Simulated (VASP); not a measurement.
# TiPd2 (P1) in VASP: single point with PBEsol

Aim: the single point of TiPd2 with PBEsol.

Everything below comes from runs of VASP 6.6.1. Logs are shortened: lines on timing, memory, paths and dates and some standing lists are left out, and cuts for length are marked.

## Step 1: The cell of the first run

The typed cell holds 3 atoms: a = 4.901 Å, b = 4.901 Å, c = 4.901 Å, α = 143.22°, β = 139.22°, γ = 56.07°.

## Step 2: Single point, PBEsol (atoms moved at random)

Input file INCAR:

```
PREC = Accurate ; ENCUT = 520
EDIFF = 1E-6 ; ISMEAR = -1
SIGMA = 0.05 ; LREAL = F
LASPH = T ; NELM = 80
ALGO = Fast ; ISIF = 2
LWAVE = F ; LCHARG = T
GGA = PS ; LELF = T
LVHAR = T ; NBANDS = 23
```

Input file KPOINTS:

```
regular mesh
0
Gamma
  11 11 11
```

Input file POSCAR:

```
TiPd2
1.0
   -1.5462316300      1.7074557600      4.3255608200
    1.5462316300     -1.7074557600      4.3255608200
    1.5462316300      1.7074557600     -4.3255608200
Pd Ti
2 1
Direct
    0.3577290000      0.3524770000      0.0177140000
    0.6383540000      0.6586820000     -0.0192450000
   -0.0031740000     -0.0191520000     -0.0088300000
```

Potentials or basis: VASP PAW PBE potentials, release 64 (Pd, Ti_sv).

Run with:

```bash
cat potpaw_PBE.64/Pd/POTCAR potpaw_PBE.64/Ti_sv/POTCAR > POTCAR
mpirun -np 1 vasp_std > vasp.out
```

OUTCAR:

```text
PREC = Accurate
   ENCUT = 520
   EDIFF = 1E-6
   ISMEAR = -1
   LREAL = F
   LASPH = T
   NELM = 80
   ISIF = 2
   GGA = PS

 ion  position               nearest neighbor table
   1  0.358  0.352  0.018-   3 2.58   3 2.62   3 2.65   3 2.68   2 2.70   2 2.75   2 2.77   2 2.88
                             2 2.90   3 3.05
   2  0.638  0.659  0.981-   3 2.64   3 2.68   1 2.70   3 2.74   1 2.75   1 2.77   3 2.78   1 2.88
                             1 2.90   3 2.90
   3  0.997  0.981  0.991-   1 2.58   1 2.62   2 2.64   1 2.65   1 2.68   2 2.68   2 2.74   2 2.78
                             2 2.90   1 3.05

  LATTYP: Found a body centered orthorhombic cell.
 ALAT       =     3.0924632600
 B/A-ratio  =     1.1042690674
 C/A-ratio  =     2.7974856652

  Lattice vectors:

 A1 = (  -1.5462316300,   1.7074557600,   4.3255608200)
 A2 = (   1.5462316300,  -1.7074557600,   4.3255608200)
 A3 = (   1.5462316300,   1.7074557600,  -4.3255608200)

Analysis of symmetry for initial positions (statically):
=====================================================================
 Subroutine PRICEL returns:
 Original cell was already a primitive cell.

 Routine SETGRP: Setting up the symmetry group for a
 body centered orthorhombic supercell.

 Subroutine GETGRP returns: Found  1 space group operations
 (whereof  1 operations were pure point group operations)
 out of a pool of  8 trial point group operations.

The static configuration has the point symmetry C_1 .

Analysis of symmetry for dynamics (positions and initial velocities):
=====================================================================
 Subroutine PRICEL returns:
 Original cell was already a primitive cell.

 Routine SETGRP: Setting up the symmetry group for a
 body centered orthorhombic supercell.

 Subroutine GETGRP returns: Found  1 space group operations
 (whereof  1 operations were pure point group operations)
 out of a pool of  8 trial point group operations.

The dynamic configuration has the point symmetry C_1 .

 Subroutine INISYM returns: Found  1 space group operations
 (whereof  1 operations are pure point group operations),
 and found     1 'primitive' translations

----------------------------------------------------------------------------------------

                                     Primitive cell

  volume of cell :      45.6800

  direct lattice vectors                    reciprocal lattice vectors
    -1.546231630  1.707455760  4.325560820     0.000000000  0.292833356  0.115591948
     1.546231630 -1.707455760  4.325560820     0.323366817  0.000000000  0.115591948
     1.546231630  1.707455760 -4.325560820     0.323366817  0.292833356  0.000000000

  length of vectors
     4.900685037  4.900685037  4.900685037     0.314821970  0.343405877  0.436253908

  position of ions in fractional coordinates (direct lattice)
     0.357729000  0.352477000  0.017714000
     0.638354000  0.658682000  0.980755000
     0.996826000  0.980848000  0.991170000

  ion indices of the primitive-cell ions
   primitive index   ion index
                 1           1
                 2           2
                 3           3

----------------------------------------------------------------------------------------

 KPOINTS: regular mesh

Automatic generation of k-mesh.
 Grid dimensions read from file:
 generate k-points for:   11   11   11

 Generating k-lattice:

  Cartesian coordinates                     Fractional coordinates (reciprocal lattice)
     0.000000000  0.026621214  0.010508359     0.090909091 -0.000000000  0.000000000
     0.029396983  0.000000000  0.010508359     0.000000000  0.090909091  0.000000000
     0.029396983  0.026621214  0.000000000     0.000000000 -0.000000000  0.090909091

  Length of vectors
     0.028620179  0.031218716  0.039659446

  Shift w.r.t. Gamma in fractional coordinates (k-lattice)
     0.000000000  0.000000000  0.000000000

 Subroutine IBZKPT returns following result:
 ===========================================

 Found    666 irreducible k-points:

 Following reciprocal coordinates:
            Coordinates               Weight
  0.000000  0.000000  0.000000      1.000000
  0.090909  0.000000 -0.000000      2.000000
 -0.000000 -0.090909  0.090909      2.000000
  0.181818  0.000000  0.000000      2.000000
  0.000000 -0.181818  0.181818      2.000000
  0.272727  0.000000 -0.000000      2.000000
[... 16 lines left out ...]
 -0.363636 -0.000000  0.090909      2.000000
 -0.000000 -0.363636  0.272727      2.000000
 [... further k-points ...]
   k-points           NKPTS =    666   k-points in BZ     NKDIM =    666   number of bands    NBANDS=     23
   number of dos      NEDOS =    301   number of ions     NIONS =      3
   total plane-waves  NPLWV =  46656
   dimension x,y,z NGX =    36 NGY =   36 NGZ =   36
   dimension x,y,z NGXF=    72 NGYF=   72 NGZF=   72
   ions per type =               2   1
   NGX,Y,Z   is equivalent  to a cutoff of  12.21, 12.21, 12.21 a.u.
   NGXF,Y,Z  is equivalent  to a cutoff of  24.42, 24.42, 24.42 a.u.
 SYSTEM =  unknown system
   PREC   = accura    normal or accurate (medium, high low for compatibility)
   ISTART =      0    job   : 0-new  1-cont  2-samecut
   ICHARG =      2    charge: 1-file 2-atom 10-const
   ISPIN  =      1    spin polarized calculation?
   LNONCOLLINEAR =      F non collinear calculations
   LSORBIT =      F    spin-orbit coupling
   LASPH  =      T    aspherical Exc in radial PAW
   ENCUT  =  520.0 eV  38.22 Ry    6.18 a.u.   9.11  9.11  9.11*2*pi/ulx,y,z
   NELM   =     80;   NELMIN=  2; NELMDL= -5     # of ELM steps
   EDIFF  = 0.1E-05   stopping-criterion for ELM
   LREAL  =      F    real-space projection
   EDIFFG = 0.1E-04   stopping-criterion for IOM
   NSW    =      0    number of steps for IOM
   IBRION =     -1    ionic relax: 0-MD 1-quasi-New 2-CG
   NFREE  =      0    steps in history (QN), initial steepest desc. (CG)
   ISIF   =      2    stress and relaxation
   ISYM   =      2    0-nonsym 1-usesym 2-fastsym
   POTIM  = 0.5000    time-step for ionic-motion
   TEBEG  =    0.0;   TEEND  =   0.0 temperature during run
   PSTRESS=    0.0 pullay stress
   NELECT =      32.0000    total number of electrons
   NUPDOWN=      -1.0000    fix difference up-down
   EMIN   =  10.00;   EMAX   =-10.00  energy-range for DOS
   EFERMI =   0.00;   METHOD = LEGACY
   ISMEAR =    -1;   SIGMA  =   0.05  broadening in eV -4-tet -1-fermi 0-gaus
   EFERMI_NEDOS =   21; number of points for ismear=-14 and -15
   IALGO  =     68    algorithm
   IMIX   =      4    mixing-type and parameters
     AMIX     =   0.40;   BMIX     =  1.00
     AMIX_MAG =   1.60;   BMIX_MAG =  1.00
  volume/ion in A,a.u.               =      15.23       102.75
  Fermi-wavevector in a.u.,A,eV,Ry     =   1.453950  2.747566 28.762300  2.113969
  Thomas-Fermi vector in A             =   2.571157
   LORBIT       =      0    0 simple, 1 ext, 2 COOP (PROOUT), +10 PAW based schemes
   GGA     = PS    functional components
   LHFCALC =     F    Hartree Fock is set to
   AEXX    =    0.0000 exact exchange contribution
   IVDW    =     0    specifies the selected vdW correction
   LEPSILON=     F    determine dielectric tensor
   LRPA    =     F    only Hartree local field effects (RPA)
 non-spin polarized calculation
 RMM-DIIS sequential band-by-band and
  energy-cutoff  :      520.00
  volume of cell :       45.68
 maximum number of plane-waves:      1262
   NGX = 19   NGY = 19   NGZ = 19

 number of electron      32.0000003 magnetization

 Free energy of the ion-electron system (eV)
  ---------------------------------------------------
  ext. energy  EPLUGINS =         0.00000000
  ---------------------------------------------------
  free energy    TOTEN  =       -22.14371776 eV

  energy without entropy =      -22.13041089  energy(sigma->0) =      -22.13706433

 E-fermi :   9.7219     XC(G=0): -12.8789

 val. band max:        9.7193305493   @ k =   0.3636   0.0909   0.1818
 cond. band min:       9.7241836370   @ k =   0.0909   0.0000   0.3636
 fundamental gap:      0.0048530878
 Fermi energy:         9.7218721265

 k-point     1 :       0.0000    0.0000    0.0000
  band No.  band energies     occupation
      1     -47.3754      2.00000
      2     -23.6977      2.00000
      3     -23.6708      2.00000
      4     -23.6166      2.00000
      5       2.4844      2.00000
      6       5.2263      2.00000
[... 15 lines left out ...]
     22      15.4071      0.00000
     23      20.5264      0.00000

 k-point     2 :       0.0909    0.0000   -0.0000
  band No.  band energies     occupation
      1     -47.3749      2.00000
      2     -23.6971      2.00000
      3     -23.6768      2.00000
      4     -23.6164      2.00000
      5       2.6335      2.00000
      6       5.2033      2.00000
[... 15 lines left out ...]
     22      15.7808      0.00000
     23      19.0621      0.00000

 k-point     3 :      -0.0000   -0.0909    0.0909
  band No.  band energies     occupation
      1     -47.3749      2.00000
      2     -23.6972      2.00000
      3     -23.6767      2.00000
      4     -23.6164      2.00000
      5       2.6347      2.00000
      6       5.2102      2.00000
[... 15 lines left out ...]
     22      15.7966      0.00000
     23      19.2412      0.00000

 k-point     4 :       0.1818    0.0000    0.0000
  band No.  band energies     occupation
      1     -47.3736      2.00000
      2     -23.6977      2.00000
      3     -23.6906      2.00000
      4     -23.6158      2.00000
      5       3.0620      2.00000
      6       5.1495      2.00000
[... 15 lines left out ...]
     22      16.0845      0.00000
     23      17.6215      0.00000

 k-point     5 :       0.0000   -0.1818    0.1818
  band No.  band energies     occupation
      1     -47.3736      2.00000
      2     -23.6986      2.00000
      3     -23.6895      2.00000
      4     -23.6158      2.00000
      5       3.0682      2.00000
      6       5.1709      2.00000
[... 15 lines left out ...]
     22      16.1103      0.00000
     23      17.7981      0.00000

 k-point     6 :       0.2727    0.0000   -0.0000
  band No.  band energies     occupation
      1     -47.3719      2.00000
      2     -23.7157      2.00000
      3     -23.6914      2.00000
      4     -23.6150      2.00000
      5       3.6998      2.00000
      6       5.0283      2.00000
[... 15 lines left out ...]
     22      14.5476      0.00000
     23      18.3628      0.00000

 k-point     7 :      -0.0000   -0.2727    0.2727
  band No.  band energies     occupation
      1     -47.3719      2.00000
      2     -23.7162      2.00000
      3     -23.6905      2.00000
      4     -23.6151      2.00000
      5       3.7214      2.00000
      6       5.0439      2.00000
[... 353 lines left out ...]
     22      16.4120      0.00000
     23      18.0902      0.00000

 k-point    21 :       0.0909    0.1818   -0.2727
  band No.  band energies     occupation
      1     -47.3720      2.00000
      2     -23.6973      2.00000
      3     -23.6880      2.00000
      4     -23.6319      2.00000
      5       3.3029      2.00000
      6       5.2187      2.00000
[... 15 lines left out ...]
     22      16.4217      0.00000
     23      18.0916      0.00000

 k-point    22 :       0.2727    0.0909   -0.0000
  band No.  band energies     occupation
      1     -47.3704      2.00000
      2     -23.7140      2.00000
      3     -23.6902      2.00000
      4     -23.6309      2.00000
      5       3.9258      2.00000
      6       5.0711      2.00000
[... 15 lines left out ...]
     22      14.5727      0.00000
     23      18.8049      0.00000

 k-point    23 :      -0.3636   -0.0000    0.0909
  band No.  band energies     occupation
      1     -47.3704      2.00000
      2     -23.7140      2.00000
      3     -23.6903      2.00000
      4     -23.6309      2.00000
      5       3.9257      2.00000
      6       5.0644      2.00000
[... 15 lines left out ...]
     22      14.5875      0.00000
     23      18.7935      0.00000

 k-point    24 :      -0.0000   -0.3636    0.2727
  band No.  band energies     occupation
      1     -47.3704      2.00000
      2     -23.7146      2.00000
      3     -23.6893      2.00000
      4     -23.6310      2.00000
      5       3.9525      2.00000
      6       5.0644      2.00000
[... 15 lines left out ...]
     22      14.6243      0.00000
     23      18.6308      0.00000

 [... further k-points ...]

------------------------ aborting loop because EDIFF is reached ----------------------------------------

  FORCE on cell =-STRESS in cart. coord.  units (eV):
  Direction    XX          YY          ZZ          XY          YZ          ZX
  --------------------------------------------------------------------------------------
  -------------------------------------------------------------------------------------
  Total       -1.1185621     -0.9487250     -0.7534649      0.0207323     -0.2329497      0.0179493
  in kB      -39.2323444    -33.2754943    -26.4269595      0.7271632     -8.1704572      0.6295522
  external PRESSURE =     -32.9782661 kB  Pullay stress =       0.0000000 kB

 VOLUME and BASIS-vectors are now :
 -----------------------------------------------------------------------------
  energy-cutoff  :      520.00
  volume of cell :       45.68
      direct lattice vectors                 reciprocal lattice vectors
    -1.546231630  1.707455760  4.325560820     0.000000000  0.292833356  0.115591948
     1.546231630 -1.707455760  4.325560820     0.323366817  0.000000000  0.115591948
     1.546231630  1.707455760 -4.325560820     0.323366817  0.292833356  0.000000000

 POSITION                                       TOTAL-FORCE (eV/Angst)
 -----------------------------------------------------------------------------------
      0.01927      0.03921      2.99542        -0.200212     -0.359155     -0.435139
      1.54791      1.63989      1.36809        -0.061681      0.459869      0.016453
      1.50787      1.71966      4.26718         0.261892     -0.100714      0.418687
 -----------------------------------------------------------------------------------
    total drift:                                0.000240     -0.000072      0.000047

  FREE ENERGIE OF THE ION-ELECTRON SYSTEM (eV)
  ---------------------------------------------------
  free  energy   TOTEN  =       -22.1437177566 eV

  energy  without entropy=      -22.1304108947  energy(sigma->0) =      -22.13706433
```

It took 27 min on 1 thread of Intel Xeon Platinum 8488C (Sapphire Rapids), shared host; peak memory 0.76 GiB.

Results:

```yaml
Free_energy: -22.1437 eV
Pressure: -3.3 GPa
Largest_force: 0.599 eV/Å
Band_gap_on_the_k_mesh: zero (bands 16 and 17 overlap by 1.21 eV)
```

Forces in eV/Å, atoms in the order of the input:
```
Pd  -0.200 -0.359 -0.435
Pd  -0.062  0.460  0.016
Ti   0.262 -0.101  0.419
```

Levels at points of the mesh, in eV from the Fermi level:
| k point | band 13 | band 14 | band 15 | band 16 | band 17 | band 18 | band 19 | band 20 |
| --- | --- | --- | --- | --- | --- | --- | --- | --- |
| (0.00, 0.00, 0.00) | -2.48 | -2.31 | -1.52 | -0.64 | 0.57 | 0.94 | 1.20 | 2.21 |

Caveat: the cell differs from its parent crystal (atoms moved at random); the cell stands under tension; the PAW data sets were made with another functional, which shifts forces and pressure a little.
